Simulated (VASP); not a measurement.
# A VASP study of GdPtN (r2SCAN + U): structure first, properties next, part 2 of 6

Aim: relax GdPtN, then compute properties on the relaxed cell. The cell is invented: it takes the structure of a Materials Project entry for GdPPt (space group 187 there), with some of its atoms replaced by other elements, volume scaled by an estimate. It may not be a known or stable phase.

VASP 6.6.1, plane waves and PAW; the level of theory is named at each step.

So far: Starting point; Full relaxation (r2SCAN + U).

**2. Full relaxation (r2SCAN + U) (continued)**

Level of this step: r2SCAN, DFT+U (Gd f 4 eV, Pt d 5.3 eV), spin-polarised from a ferromagnetic start (one magnetic atom a cell); plane waves and PAW (Pt, Gd, N); invented cell (VASP).

Parts of OUTCAR (step 2):

```text
ion  position               nearest neighbor table
   1  0.333  0.667  0.500-   3 2.20   3 2.20   3 2.20   2 2.86   2 2.86   2 2.86   2 2.86   2 2.86
                             2 2.86
   2  0.000  0.000  0.000-   1 2.86   1 2.86   1 2.86   1 2.86   1 2.86   1 2.86
   3  0.667  0.333  0.500-   1 2.20   1 2.20   1 2.20

  LATTYP: Found a hexagonal cell.
 ALAT       =     3.8104810000
 C/A-ratio  =     0.9606089100

 Subroutine GETGRP returns: Found 12 space group operations
 (whereof 12 operations were pure point group operations)

The static configuration has the point symmetry D_3h.

 Found     32 irreducible k-points:

   k-points           NKPTS =     32   k-points in BZ     NKDIM =     32   number of bands    NBANDS=     24

   dimension x,y,z NGX =    28 NGY =   28 NGZ =   28
   dimension x,y,z NGXF=    56 NGYF=   56 NGZF=   56

   ENCUT  =  520.0 eV  38.22 Ry    6.18 a.u.   7.08  7.08  6.81*2*pi/ulx,y,z

   NELECT =      33.0000    total number of electrons

 k-points in reciprocal lattice and weights: Automatic mesh
   0.00000000  0.00000000  0.00000000       0.003
   0.14285714  0.00000000  0.00000000       0.020
   0.28571429  0.00000000  0.00000000       0.020
   0.42857143 -0.00000000  0.00000000       0.020
   0.14285714  0.14285714  0.00000000       0.020
   0.28571429  0.14285714  0.00000000       0.041
   0.42857143  0.14285714  0.00000000       0.020
   0.28571429  0.28571429  0.00000000       0.020
   0.00000000  0.00000000  0.16666667       0.007
[...]
0.42857143  0.14285714  0.50000000       0.020
   0.28571429  0.28571429  0.50000000       0.020

atom =   1  type =  1  l = 2

 onsite density matrix

spin component  1

  0.8724  0.0000 -0.0000 -0.0000  0.0000
  0.0000  0.9148 -0.0000  0.0000  0.0000
 -0.0000 -0.0000  0.8194  0.0000 -0.0000
 -0.0000  0.0000  0.0000  0.9148 -0.0000
  0.0000  0.0000 -0.0000 -0.0000  0.8724

spin component  2

  0.8902  0.0000 -0.0000 -0.0000  0.0000
  0.0000  0.9260  0.0000  0.0000  0.0000
 -0.0000  0.0000  0.8387 -0.0000 -0.0000
 -0.0000  0.0000 -0.0000  0.9260  0.0000
  0.0000  0.0000 -0.0000  0.0000  0.8902

 occupancies and eigenvectors

  o =  0.8194  v = -0.0000 -0.0000 -1.0000  0.0000 -0.0000  0.0000  0.0000  0.0000  0.0000  0.0000      0.0000  0.0000  0.0000  0.0000  0.0000  0.0000  0.0000  0.0000  0.0000  0.0000
  o =  0.8387  v =  0.0000  0.0000  0.0000  0.0000  0.0000 -0.0000  0.0000 -1.0000 -0.0000 -0.0000      0.0000  0.0000  0.0000  0.0000  0.0000  0.0000  0.0000  0.0000  0.0000  0.0000
  o =  0.8724  v = -0.5691 -0.0000 -0.0000 -0.0000  0.8223  0.0000  0.0000  0.0000  0.0000  0.0000      0.0000  0.0000  0.0000  0.0000  0.0000  0.0000  0.0000  0.0000  0.0000  0.0000
  o =  0.8724  v = -0.8223  0.0000  0.0000 -0.0000 -0.5691  0.0000  0.0000  0.0000  0.0000  0.0000      0.0000  0.0000  0.0000  0.0000  0.0000  0.0000  0.0000  0.0000  0.0000  0.0000
  o =  0.8902  v =  0.0000  0.0000  0.0000  0.0000  0.0000 -0.5703 -0.0000  0.0000 -0.0000  0.8215      0.0000  0.0000  0.0000  0.0000  0.0000  0.0000  0.0000  0.0000  0.0000  0.0000
  o =  0.8902  v =  0.0000  0.0000  0.0000  0.0000  0.0000 -0.8215  0.0000  0.0000 -0.0000 -0.5703      0.0000  0.0000  0.0000  0.0000  0.0000  0.0000  0.0000  0.0000  0.0000  0.0000
  o =  0.9148  v =  0.0000  0.8859 -0.0000 -0.4638  0.0000  0.0000  0.0000  0.0000  0.0000  0.0000      0.0000  0.0000  0.0000  0.0000  0.0000  0.0000  0.0000  0.0000  0.0000  0.0000
  o =  0.9148  v = -0.0000  0.4638 -0.0000  0.8859  0.0000  0.0000  0.0000  0.0000  0.0000  0.0000      0.0000  0.0000  0.0000  0.0000  0.0000  0.0000  0.0000  0.0000  0.0000  0.0000
  o =  0.9260  v =  0.0000  0.0000  0.0000  0.0000  0.0000  0.0000  0.8859  0.0000 -0.4638  0.0000      0.0000  0.0000  0.0000  0.0000  0.0000  0.0000  0.0000  0.0000  0.0000  0.0000
  o =  0.9260  v =  0.0000  0.0000  0.0000  0.0000  0.0000 -0.0000  0.4638  0.0000  0.8859  0.0000      0.0000  0.0000  0.0000  0.0000  0.0000  0.0000  0.0000  0.0000  0.0000  0.0000

atom =   2  type =  2  l = 3

 onsite density matrix

spin component  1

  0.9916 -0.0000 -0.0000  0.0000 -0.0000  0.0000  0.0000
 -0.0000  0.9932  0.0000 -0.0000 -0.0000  0.0000  0.0000
 -0.0000  0.0000  0.9923 -0.0000  0.0000  0.0000  0.0000
  0.0000 -0.0000 -0.0000  0.9914 -0.0000 -0.0000  0.0000
 -0.0000 -0.0000  0.0000 -0.0000  0.9923 -0.0000 -0.0000
  0.0000  0.0000  0.0000 -0.0000 -0.0000  0.9932 -0.0000
  0.0000  0.0000  0.0000  0.0000 -0.0000 -0.0000  0.9914

spin component  2

  0.0052  0.0000 -0.0000  0.0000 -0.0000 -0.0000  0.0000
  0.0000  0.0102  0.0000 -0.0000  0.0000  0.0000  0.0000
 -0.0000  0.0000  0.0066 -0.0000  0.0000 -0.0000  0.0000
  0.0000 -0.0000 -0.0000  0.0046 -0.0000 -0.0000  0.0000
 -0.0000  0.0000  0.0000 -0.0000  0.0066  0.0000 -0.0000
 -0.0000  0.0000 -0.0000 -0.0000  0.0000  0.0102  0.0000
  0.0000  0.0000  0.0000  0.0000 -0.0000  0.0000  0.0025

 occupancies and eigenvectors

  o =  0.0025  v =  0.0000  0.0000  0.0000  0.0000  0.0000  0.0000  0.0000 -0.0000  0.0000 -0.0000 -0.0000  0.0000 -0.0000  1.0000      0.0000  0.0000  0.0000  0.0000  0.0000  0.0000  0.0000  0.0000  0.0000  0.0000  0.0000  0.0000  0.0000  0.0000
  o =  0.0046  v =  0.0000  0.0000  0.0000  0.0000  0.0000  0.0000  0.0000  0.0000 -0.0000 -0.0000 -1.0000 -0.0000 -0.0000 -0.0000      0.0000  0.0000  0.0000  0.0000  0.0000  0.0000  0.0000  0.0000  0.0000  0.0000  0.0000  0.0000  0.0000  0.0000
  o =  0.0052  v =  0.0000  0.0000  0.0000  0.0000  0.0000  0.0000  0.0000  1.0000 -0.0000  0.0000  0.0000  0.0000  0.0000  0.0000      0.0000  0.0000  0.0000  0.0000  0.0000  0.0000  0.0000  0.0000  0.0000  0.0000  0.0000  0.0000  0.0000  0.0000
  o =  0.0066  v =  0.0000  0.0000  0.0000  0.0000  0.0000  0.0000  0.0000  0.0000 -0.0000 -0.8859  0.0000  0.4638  0.0000 -0.0000      0.0000  0.0000  0.0000  0.0000  0.0000  0.0000  0.0000  0.0000  0.0000  0.0000  0.0000  0.0000  0.0000  0.0000
  o =  0.0066  v =  0.0000  0.0000  0.0000  0.0000  0.0000  0.0000  0.0000  0.0000  0.0000 -0.4638  0.0000 -0.8859  0.0000  0.0000      0.0000  0.0000  0.0000  0.0000  0.0000  0.0000  0.0000  0.0000  0.0000  0.0000  0.0000  0.0000  0.0000  0.0000
  o =  0.0102  v =  0.0000  0.0000  0.0000  0.0000  0.0000  0.0000  0.0000 -0.0000 -0.2193 -0.0000 -0.0000 -0.0000  0.9757  0.0000      0.0000  0.0000  0.0000  0.0000  0.0000  0.0000  0.0000  0.0000  0.0000  0.0000  0.0000  0.0000  0.0000  0.0000
  o =  0.0102  v =  0.0000  0.0000  0.0000  0.0000  0.0000  0.0000  0.0000 -0.0000 -0.9757 -0.0000  0.0000 -0.0000 -0.2193  0.0000      0.0000  0.0000  0.0000  0.0000  0.0000  0.0000  0.0000  0.0000  0.0000  0.0000  0.0000  0.0000  0.0000  0.0000
  o =  0.9914  v =  0.0000  0.0000  0.0001 -0.0000 -0.0001 -0.0000 -1.0000  0.0000  0.0000  0.0000  0.0000  0.0000  0.0000  0.0000      0.0000  0.0000  0.0000  0.0000  0.0000  0.0000  0.0000  0.0000  0.0000  0.0000  0.0000  0.0000  0.0000  0.0000
  o =  0.9914  v =  0.0000 -0.0001 -0.0000 -1.0000  0.0000 -0.0001  0.0000  0.0000  0.0000  0.0000  0.0000  0.0000  0.0000  0.0000      0.0000  0.0000  0.0000  0.0000  0.0000  0.0000  0.0000  0.0000  0.0000  0.0000  0.0000  0.0000  0.0000  0.0000
  o =  0.9916  v =  1.0000  0.0000  0.0001  0.0000  0.0002 -0.0000  0.0000  0.0000  0.0000  0.0000  0.0000  0.0000  0.0000  0.0000      0.0000  0.0000  0.0000  0.0000  0.0000  0.0000  0.0000  0.0000  0.0000  0.0000  0.0000  0.0000  0.0000  0.0000
  o =  0.9923  v = -0.0000 -0.0000  0.8859 -0.0000 -0.4638 -0.0000  0.0002  0.0000  0.0000  0.0000  0.0000  0.0000  0.0000  0.0000      0.0000  0.0000  0.0000  0.0000  0.0000  0.0000  0.0000  0.0000  0.0000  0.0000  0.0000  0.0000  0.0000  0.0000
  o =  0.9923  v =  0.0002  0.0000 -0.4638 -0.0000 -0.8859  0.0000  0.0000  0.0000  0.0000  0.0000  0.0000  0.0000  0.0000  0.0000      0.0000  0.0000  0.0000  0.0000  0.0000  0.0000  0.0000  0.0000  0.0000  0.0000  0.0000  0.0000  0.0000  0.0000
  o =  0.9932  v =  0.0000 -0.5697 -0.0000 -0.0000  0.0000  0.8218 -0.0000  0.0000  0.0000  0.0000  0.0000  0.0000  0.0000  0.0000      0.0000  0.0000  0.0000  0.0000  0.0000  0.0000  0.0000  0.0000  0.0000  0.0000  0.0000  0.0000  0.0000  0.0000
  o =  0.9932  v = -0.0000 -0.8218 -0.0000  0.0002  0.0000 -0.5697 -0.0000  0.0000  0.0000  0.0000  0.0000  0.0000  0.0000  0.0000      0.0000  0.0000  0.0000  0.0000  0.0000  0.0000  0.0000  0.0000  0.0000  0.0000  0.0000  0.0000  0.0000  0.0000

 average (electrostatic) potential at core
       1 -71.4433       2 -45.8756       3 -65.0240

 E-fermi :   6.9232

 spin component 1
 k-point     1 :       0.0000    0.0000    0.0000
  band No.  band energies     occupation
    ...
     17       2.3285      1.00000
     18       5.0330      1.00000
     19       5.1067      1.00000
     20       6.7529      1.00000
     21       6.7529      1.00000
     22       9.1074      0.00000
     23      10.6558      0.00000
     24      10.6559      0.00000

 k-point     2 :       0.1429    0.0000    0.0000
  band No.  band energies     occupation
    ...
     17       2.2496      1.00000
     18       5.0792      1.00000
     19       5.3334      1.00000
     20       6.6614      1.00000
     21       6.7727      0.99999
     22       8.8572      0.00000
     23      10.5492      0.00000
     24      10.5813      0.00000

 k-point     3 :       0.2857    0.0000    0.0000
  band No.  band energies     occupation
    ...
     16       1.9323      1.00000
     17       2.0756      1.00000
     18       4.4347      1.00000
     19       5.3525      1.00000
     20       6.2210      1.00000
     21       7.6811      0.00000
     22       9.0862      0.00000
     23      10.3619      0.00000
     24      10.7346      0.00000

 k-point     4 :       0.4286   -0.0000    0.0000
  band No.  band energies     occupation
    ...
     16       1.6180      1.00000
     17       1.9386      1.00000
     18       3.0070      1.00000
     19       5.6134      1.00000
     20       5.8742      1.00000
     21       8.3806      0.00000
     22       9.8894      0.00000
     23      10.6462      0.00000
     24      10.8910      0.00000

 k-point     5 :       0.1429    0.1429    0.0000
  band No.  band energies     occupation
    ...
     16       1.8571      1.00000
     17       2.3143      1.00000
     18       4.9914      1.00000
     19       5.2266      1.00000
     20       5.8826      1.00000
     21       7.7437      0.00000
     22       8.8830      0.00000
     23      10.1003      0.00000
     24      10.9548      0.00000

 k-point     6 :       0.2857    0.1429    0.0000
  band No.  band energies     occupation
    ...
     16       1.6491      1.00000
     17       2.3342      1.00000
     18       3.5736      1.00000
     19       5.1728      1.00000
     20       5.7310      1.00000
     21       8.4833      0.00000
     22       9.7812      0.00000
     23       9.9687      0.00000
     24      10.6215      0.00000

  Total       -0.0244073     -0.0244073     -0.0299809     -0.0000000     -0.0000000      0.0000000
  in kB       -0.8491635     -0.8491633     -1.0430760     -0.0000001     -0.0000000      0.0000000
  external PRESSURE =      -0.9138009 kB  Pullay stress =       0.0000000 kB

  energy-cutoff  :      520.00
  volume of cell :       46.05
      direct lattice vectors                 reciprocal lattice vectors
     3.875856973  0.000000010 -0.000000000     0.258007456  0.148960651  0.000000000
    -1.937927970  3.356590231 -0.000000000    -0.000000001  0.297921381  0.000000000
     0.000000000 -0.000000000  3.539751806    -0.000000000  0.000000000  0.282505683

 POSITION                                       TOTAL-FORCE (eV/Angst)
 -----------------------------------------------------------------------------------
      0.00000      2.23773      1.76988        -0.000000     -0.000000     -0.000000
      0.00000      0.00000      0.00000         0.000000      0.000000     -0.000000
      1.93793      1.11886      1.76988        -0.000000      0.000000      0.000000
 -----------------------------------------------------------------------------------
    total drift:                               -0.000006      0.000003      0.000000

  FREE ENERGIE OF THE ION-ELECTRON SYSTEM (eV)
  ---------------------------------------------------
  free  energy   TOTEN  =       -99.7412345806 eV

  energy  without entropy=      -99.7397472256  energy(sigma->0) =      -99.74049090

 reached required accuracy - stopping structural energy minimisation

 total charge
# of ion       s       p       d       f       tot
--------------------------------------------------
    1        0.711   0.513   8.794   0.000  10.018
    2        2.038   5.655   0.531   6.984  15.208
    3        1.268   2.258   0.000   0.000   3.526
--------------------------------------------------
tot          4.017   8.426   9.324   6.984  28.751

 magnetization (x)
# of ion       s       p       d       f       tot
--------------------------------------------------
    1        0.003   0.034  -0.077   0.000  -0.041
    2       -0.007  -0.128   0.098   6.895   6.858
    3       -0.004  -0.073   0.000   0.000  -0.078
--------------------------------------------------
tot         -0.009  -0.167   0.021   6.895   6.740

[... 6 further parts left out ...]
```

CONTCAR:

```
GdPtN
   1.00000000000000
     3.8758569732850852    0.0000000097727952   -0.0000000000000000
    -1.9379279696006135    3.3565902310933282   -0.0000000000000000
     0.0000000000000000   -0.0000000000000000    3.5397518061453042
  Pt              Gd              N
     1     1     1
Direct
     0.3333333300000021    0.6666666699999979    0.5000000000000000
     0.0000000000000000    0.0000000000000000    0.0000000000000000
     0.6666666699999979    0.3333333300000021    0.5000000000000000
```

The cell holds one magnetic atom, so no antiferromagnetic order fits into it. The k-mesh is coarse for a metal. The PAW data sets were made with PBE, which is usual practice but a small mismatch for other functionals. The run keeps the 12 symmetry operations of its start, so it cannot find a distortion of lower symmetry.

Relaxation path:

| step | energy less that of the first step (eV) | largest force (eV/Å) | pressure (GPa) | volume (Å³) |
| --- | --- | --- | --- | --- |
| 1 | 0.0000 | 0.0000 | 1.68 | 46.03 |
| 2 | -0.0406 | 0.0000 | -3.30 | 47.07 |
| 3 | -0.0440 | 0.0000 | -2.24 | 46.84 |
| 4 | -0.0487 | 0.0000 | 1.52 | 45.64 |
| 5 | -0.0510 | 0.0000 | -0.01 | 46.07 |
| 6 | -0.0510 | 0.0000 | -0.04 | 46.05 |
| 7 | -0.0504 | 0.0000 | 0.87 | 45.84 |
| 8 | -0.0510 | 0.0000 | 0.20 | 46.02 |
| 9 | -0.0510 | 0.0000 | -0.21 | 46.13 |
| 10 | -0.0510 | 0.0000 | -0.26 | 46.09 |
| 11 | -0.0510 | 0.0000 | -0.09 | 46.05 |

| conventional cell, symmetrised | before | after | change |
| --- | --- | --- | --- |
| a (Å) | 3.810 | 3.876 | +1.7 % |
| b (Å) | 3.810 | 3.876 | +1.7 % |
| c (Å) | 3.660 | 3.540 | -3.3 % |
| volume (Å³/atom) | 15.34 | 15.35 | +0.1 % |

Final coordinates:

```
Pt Gd N
1.0
     3.87586    0.00000    0.00000
    -1.93793    3.35659    0.00000
     0.00000    0.00000    3.53975
Pt Gd N
1 1 1
Direct
  0.33333 0.66667 0.50000
  0.00000 0.00000 0.00000
  0.66667 0.33333 0.50000
```

This step gave:

| Quantity | Value |
| --- | --- |
| electrons | 33 |
| bands | 24 |
| irreducible k-points | 32 |
| symmetry operations | 12 |
| free energy (TOTEN) | -99.7412 eV |
| energy at zero smearing | -99.7405 eV |
| Fermi energy | 6.923 eV |
| pressure | -0.09138 GPa |
| moment of the cell, from the last line of the log | 7.096 μB |
| metallic | yes |
| SCF cycles over all ionic steps | 106 |

Spin moment in the PAW sphere by atom:

| atom | spin moment in the PAW sphere (μB) |
| --- | --- |
| Pt1 | -0.04 |
| Gd2 | 6.86 |
| N3 | -0.08 |

It ends with forces that vanish by symmetry and a pressure of -0.09 GPa.

Wall times in the study that this comes from, which may hold more runs than are used here (VASP, r2SCAN+U, spin-polarised, GdPtN, 3 atoms, cutoff 520 eV), all on 1 MPI rank of Intel Xeon 6975P-C (Granite Rapids), shared host:

| run | k-mesh | wall time |
| --- | --- | --- |
| cell relaxation | 7×7×6 | 16 min |
| SCF | 7×7×6 | 3 min |
| SCF and bands | 7×7×6 | 11 min |
| SCF and DOS | 10×10×9 | 8.7 min |

(Continued in part 3 of 6.)

[Lines on the potential files, build, host, timing and source positions are cut from VASP's logs without a mark.]

[Logs are printed without paths, hosts, clocks, repeated set-up lines and the standing remarks that a program may print on its own settings, such as how far it seeks lower states.]

[Hosts, paths, dates, database ids (printed as entryN), source tags and the programs' standing remarks are cut or masked in the printed files.]

[A measured line is paired with the nearest computed mode of its activity, which favours agreement.]

[In band tables of VASP the shares of atoms and orbitals are scaled to a sum of 1 inside the atoms' spheres.]
